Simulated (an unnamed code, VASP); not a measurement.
# NiSeS in two plane-wave programs

Aim: how closely do two programs agree when they are given the same cell, functional and k mesh? Of the first pair: The structure shown is the start of the unnamed-code relaxation below; VASP solves that cell, so the two are compared at the walk's first step.

Main program and level: unnamed code; plane waves, with VASP 6.6.1 beside it; revPBE.

## Step 1: Starting point

The cell holds 3 atoms: 1 Se, 1 Ni and 1 S. Its edges and angles: a = 3.658 Å, b = 6.337 Å, c = 28.260 Å, α = 90.0°, β = 90.0°, γ = 30.0°. As first built, before any earlier steps moved the atoms or strained the cell (in the runner's words): the S of the upper face replaced by Se in a single layer of NiS2. Vacuum lies along c. The height across the vacuum is the one that the program set for its solve, not the one typed.

As a file:

```cif
data_structure
_symmetry_space_group_name_H-M 'P 1'
_symmetry_Int_Tables_number 1
_cell_length_a 3.6584
_cell_length_b 6.3365
_cell_length_c 28.2602
_cell_angle_alpha 90.000
_cell_angle_beta 90.000
_cell_angle_gamma 30.000
_cell_volume 327.55
loop_
_atom_site_label
_atom_site_type_symbol
_atom_site_fract_x
_atom_site_fract_y
_atom_site_fract_z
_atom_site_occupancy
Se1 Se 0.00000 0.33333 0.36046 1
Ni2 Ni 0.00000 0.00000 0.32101 1
S3 S 0.00000 0.33333 0.28155 1
```

## Step 2: unnamed code: relaxation, revPBE

The unnamed code runs on its default PAW (the set named soft_2) files.

The two programs are compared at the cell with which this relaxation starts, whose forces are those of its first step.

File input.yaml:

```yaml
crystal:
  lattice:
    - [3.6583823166, 5.8e-09, 0.0]
    - [5.4875734699, 3.1682520316, 0.0]
    - [0.0, 0.0, 18.1434411]
  atoms:
    - { symbol: Se, position: [0.0, 0.3333333333, 0.56145684] }
    - { symbol: Ni, position: [0.0, 0.0, 0.5], spin: 1.0 }
    - { symbol: S, position: [0.0, 0.3333333333, 0.43854316] }
  periodic: [true, true, false]
magnetization:
  spin_polarized: true
kpoints:
  mp_grid: { grid: [12, 12, 1] }
scf:
  occupations: { method: fermi_dirac, width: 0.05 }
hamiltonian:
  xc: revpbe
output:
  forces: true
  stress: true
  write_density: true
  write_potential: true
  elf: true
  volumetric_format: npy
relax:
  f_tol: 0.02
  max_steps: 50
  cell: {}
```

Run with:

```console
dft run input.yaml --threads 1 --pin off --max-ram 4096MiB --backend cpu --events-out ev --progress --plain --runs-dir out
```

Numbers of over 12 decimals in the logs are rounded to 6 here.

The program printed:

```text
Warning: crystal.periodic: the lattice vector that does not repeat stood 0.000° off the slab's normal, 18.143 Å along it as the deck builds it. The run solves the slab on a vector along the normal, 28.260 Å long, with every atom where it was (on the deck's vector they left 15.91 Å outside them, and the widest stretch free of ions among them is 1.12 Å). A fractional position that the run reports is one of the run's ce [...]
crystal.periodic: the lattice vector that does not repeat stood 0.000° off the slab's normal, 18.143 Å along it as the deck builds it. The run solves the slab on a vector along the normal, 28.260 Å long, with every atom where it was (on the deck's vector they left 15.91 Å outside them, and the widest stretch free of ions among them is 1.12 Å). A fractional position that the run reports is one of the run's cell, which [...]
Engine: dft, aarch64-unknown-linux-gnu
Pseudopotentials: kind: paw
Pseudopotential: Se, paw, valence charge 16, recommended cutoff 420 eV (normal), Se.paw
Pseudopotential: Ni, paw, valence charge 18, recommended cutoff 420 eV (normal), Ni.paw
Pseudopotential: S, paw, valence charge 6, recommended cutoff 420 eV (normal), S.paw
Functional definition: revPBE
  parameter kappa = 1.245
  parameter beta = 0.066725
  exchange = pbe_x(kappa = kappa, mu = beta*pi^2/3)
  correlation = pbe_c(beta = beta)
Crystal: 3 atoms, lattice volume = 327.554 Å³
Basis set: ecut = 420 eV, 6299 PW (Γ), exchange–correlation on 50×90×384 points (8 copies of the dense FFT grid, shifted against one another)
Bands: 25, of which v1, the nominal top of the filled ones, is band 20 counted from 1 (19 counted from 0)
Symmetry: 6 space group operations
Space group: P3m1 (ITA 156), of the structure as read, at distance tolerance 6.9e-5 Å
Magnetic group: BNS 156.49 (UNI 1279), of the structure as read, at distance tolerance 6.9e-5 Å
k-points: 19 of 144 (time reversal used)
Non-local potential: Se, projectors of the file, l = 0: 2, l = 1: 2, l = 2: 3, l = 3: 1
Non-local potential: Ni, projectors of the file, l = 0: 3, l = 1: 2, l = 2: 3, l = 3: 1
Non-local potential: S, projectors of the file, l = 0: 2, l = 1: 2, l = 2: 2
PAW form: soft (Blöchl's): semilocal exchange-correlation on the pseudo side does not see the compensation charge
PAW frozen core: Se, regenerated for the run's functional, and the local potential with it (the file was generated under x = pbe(κ = 0.804, μ = 0.219515), c = pbe(β = 0.066725))
PAW frozen core: Ni, regenerated for the run's functional, and the local potential with it (the file was generated under x = pbe(κ = 0.804, μ = 0.219515), c = pbe(β = 0.066725))
[...]
SCF iter   4: F=—  HF=-12221.434866 eV  |F-HF|=—  |Δ(HF+E_count)|=   6.39e-6  Δρ=2.21e-6 (↑2.21e-6 ↓2.18e-6)  dr2=5.19e-8  dr2_m=3.94e-12  M=0.000 μB ∫|m|=0.000 μB  β_m=0.65  ethr=6.57e-9  ⟨swp⟩=2.4  Hψ=1466  notcnv=0
SCF iter   5: F=—  HF=-12221.434867 eV  |F-HF|=—  |Δ(HF+E_count)|=   1.82e-6  Δρ=1.88e-6 (↑1.83e-6 ↓1.88e-6)  dr2=2.06e-8  dr2_m=2.19e-12  M=0.000 μB ∫|m|=0.000 μB  β_m=0.55  ethr=1.30e-10  ⟨swp⟩=3.0  Hψ=2004  notcnv=0
SCF iter   6: F=—  HF=-12221.434868 eV  |F-HF|=—  |Δ(HF+E_count)|=   3.52e-7  Δρ=1.01e-6 (↑9.76e-7 ↓1.01e-6)  dr2=6.44e-9  dr2_m=1.38e-12  M=0.000 μB ∫|m|=0.000 μB  β_m=0.31  ethr=5.15e-11  ⟨swp⟩=2.2  Hψ=1332  notcnv=0
SCF iter   7: F=—  HF=-12221.434868 eV  |F-HF|=—  |Δ(HF+E_count)|=   1.07e-7  Δρ=3.26e-7 (↑3.04e-7 ↓3.26e-7)  dr2=6.52e-10  dr2_m=6.22e-13  M=0.000 μB ∫|m|=0.000 μB  β_m=0.22  ethr=1.61e-11  ⟨swp⟩=2.4  Hψ=1556  notcnv=0
SCF iter   8: F=—  HF=-12221.434868 eV  |F-HF|=—  |Δ(HF+E_count)|=  8.15e-10  Δρ=1.08e-7 (↑1.08e-7 ↓9.32e-8)  dr2=5.39e-11  dr2_m=3.10e-13  M=0.000 μB ∫|m|=0.000 μB  β_m=0.61  ethr=1.63e-12  ⟨swp⟩=2.5  Hψ=1740  notcnv=0
SCF iter   9: F=—  HF=-12221.434868 eV  |F-HF|=—  |Δ(HF+E_count)|=   8.25e-9  Δρ=6.91e-8 (↑5.24e-8 ↓6.91e-8)  dr2=2.84e-11  dr2_m=2.62e-13  M=0.000 μB ∫|m|=0.000 μB  β_m=0.47  ethr=1.00e-12  ⟨swp⟩=2.8  Hψ=1572  notcnv=0
SCF iter  10: F=—  HF=-12221.434868 eV  |F-HF|=—  |Δ(HF+E_count)|=   2.36e-9  Δρ=3.67e-8 (↑2.48e-8 ↓3.67e-8)  dr2=7.25e-12  dr2_m=1.26e-13  M=0.000 μB ∫|m|=0.000 μB  β_m=0.34  ethr=1.00e-12  ⟨swp⟩=1.3  Hψ=987  notcnv=0
SCF iter  11: F=-12221.434868 eV  HF=-12221.434868 eV  |F-HF|=7.28e-12  |Δ(HF+E_count)|=   1.25e-9  Δρ=1.50e-8 (↑1.04e-8 ↓1.50e-8)  dr2=1.81e-12  dr2_m=1.71e-14  M=0.000 μB ∫|m|=0.000 μB  ethr=1.00e-12  ⟨swp⟩=9.1  Hψ=5743  notcnv=0
the starting moments were not kept: the SCF closed with an absolute magnetisation of 4.1e-7 μB, where they sum to 1 μB in size (1 site). That is at most 0.1 of that sum. Measured as dr2_m measures the in/out step, that magnetisation stands 2.3e-13 eV from none, at or under the dr2_threshold of 2.0e-11 eV: it is no larger than a step whose dr2_m would equal this threshold.
SCF 7 converged in 11 iterations: F = -12221.434868 eV  dr2 = 1.81e-12
relax step   7: F+E_penalty+E_count = -12221.43486789 eV  Δ(F+E_penalty+E_count) = +4.938e-4 eV  max|allowed force component| = 8.735e-3 eV/Å  Δτ_max = 0.0000 Å  P = -0.045 N/m  Ω = 311.907 Å³  fix = [c, alpha, beta]  reactions: c -0.000 N/m  stress off target by 4.48e-2 N/m on what of the cell is left free  SCF on the basis re-selected at this cell (its energy is not comparable with the rows above)  (11 SCF iters)
basis re-selected at this cell: Δ(F+E_penalty+E_count) = +4.938e-4 eV, ΔP = +0.004 N/m vs the last step (what re-selecting the basis moved, of the pressure what is left beyond the Pulay correction that the steps carried, after the strain that the cell walked since its last selection, with what the two solves' SCF thresholds leave and, on support functions, any second-order correction that the steps lacked; it is no measure of the basis error at this ecutwfc). The dense FFT grid was sized anew with the basis: this SCF ran on 24×45×192 points, the steps before it on 25×45×192, so part of this shift can come from that change (see relax.cell in the input reference). [rest of the remark cut]
WARN: The output density's exchange-correlation potential varies sharply where the density is thin. Do not read a vacuum level from v_tot or v_xc, or from such a field of the output density. On a cell that repeats whose density bears no net charge and no dipole along the vacuum's axis use v_es (v_loc + v_h of the components); under efield.dipole_correction with no amplitude use v_es + v_field, which holds any externa [...]
SCF converged after 11 iterations
Magnetization: 0.0000 μB (20.0000 up, 20.0000 down)
Absolute magnetization: 0.0000 μB (∫|ρ↑−ρ↓|, with the PAW one-centre terms)
Spin contamination: 0.0000 ħ² per cell (⟨S²⟩ above its minimum at these occupations)
Per-site moments (μB) at R_I (Å): [(-2.5234770473673914e-9, 0.969972), (2.6764187276448233e-7, 0.951983), (4.100183478947351e-9, 0.951983)]
Free energy (F): -12221.434868 eV
Harris-Foulkes:  -12221.434868 eV  (|F-HF|=7.28e-12)
Internal energy: -12221.419916 eV  (E = F + TS)
E sigma→0 (E₀):  -12221.427392 eV
Entropy (-TS):   -0.014952 eV (-4.984 meV/atom)
Fermi energy:    -3.961096 eV
--- Per-component energies (eV) ---
  E_band       = -1355.209232
  E_kinetic    = 505.550586
  E_local      = -85204.751833  (includes V_loc(G=0)·N_el)
  E_nonlocal   = 72.843551
  E_hartree    = 41940.481629
  E_xc         = -284.463276
  E_vxc        = -292.163551  (∫ρ·V_xc dr)
  E_paw        = -4155.780291  (= ΣΔE_a)
  E_vpaw       = -317.651074  (= ΣTr[D̂ρ^β])
  E_aug_tail   = -0.000046  (compensation charges beyond the density's cutoff)
  E_ewald      = 34904.956191
  E_core_change = -0.256426  (= ΣΔE_core)
  E_smearing   = -0.014952  (= −TS)
  E_closure    = 0.000000  (closes the sum)
  Σ components = -12221.434868   (vs F -12221.434868, Δ=0.00e0)
--- Forces (eV/Å), atoms counted from 1 ---
  atom   1  Se    -0.00000000     0.00000000     0.00033781
  atom   2  Ni    -0.00000000     0.00000000     0.00839627
  atom   3  S     -0.00000000     0.00000000    -0.00873501
  max |Σ_I F_I| component: 9.32e-7 eV/Å
--- 2D stress c σ (N/m, compression-positive) ---
       -0.044835       0.000000       0.000000
        0.000000      -0.044835       0.000000
        0.000000       0.000000      -0.000000
  P = ½ c Tr σ = -0.0448 N/m
--- Band table (eV; the first three rows and the last of 38) ---
  k-point 0 ↑: bands = [... 16 lower, -5.7590, -4.1213, -3.7490, -3.7490, -3.5224, -3.5224, -1.2370, -0.6916, ... 1 higher]
  k-point 1 ↑: bands = [... 16 lower, -5.7894, -4.1319, -4.0621, -3.8889, -3.7333, -3.4989, -0.7880, -0.5650, ... 1 higher]
  k-point 2 ↑: bands = [... 16 lower, -5.8984, -4.6237, -4.5287, -4.2355, -3.6931, -3.4408, -0.3194, 0.0444, ... 1 higher]
  k-point 18 ↓: bands = [... 16 lower, -6.1968, -6.1622, -6.1439, -5.1130, -4.0215, -2.3669, 1.4386, 1.6408, ... 1 higher]
  the weakly bound empty levels are not read free of the cell's end (no_gap_told)
--- Relaxed structure (6 steps of the walk, 6 accepted, 1 SCFs on fresh bases) ---
  F+E_penalty+E_count = -12221.43486789 eV   max|allowed force component| = 8.735e-3 eV/Å   (the final SCF, on the basis selected at the relaxed cell)
  cell:  # Å, volume = 311.9069 Å³
    - [3.569932, 5.646843204646174e-9, 0]
    - [5.354898, 3.091652, 0]
    - [0, 0, 28.260154]
  atoms:
    - { symbol: Se, position: [2.220446049250313e-16, 0.333333, 0.364233] }
    - { symbol: Ni, position: [-3.708294705150074e-18, -5.982490956853165e-17, 0.317765] }
    - { symbol: S, position: [2.220446049250313e-16, 0.333333, 0.281025] }
```

The job ended after 4.7 min (1 thread of Arm Neoverse V2, shared host; peak memory 0.81 GiB).

(Part 1 of 2 ends here.)

[Lines on the potential files, build, host, timing and source positions are cut from VASP's logs without a mark.]

[Logs are printed without paths, hosts, clocks, repeated set-up lines and the standing remarks that a program may print on its own settings, such as how far it seeks lower states.]

[Hosts, paths, dates, database ids (printed as entryN), source tags and the programs' standing remarks are cut or masked in the printed files.]

[VASP runs that did not converge can be left out without a line of their own.]
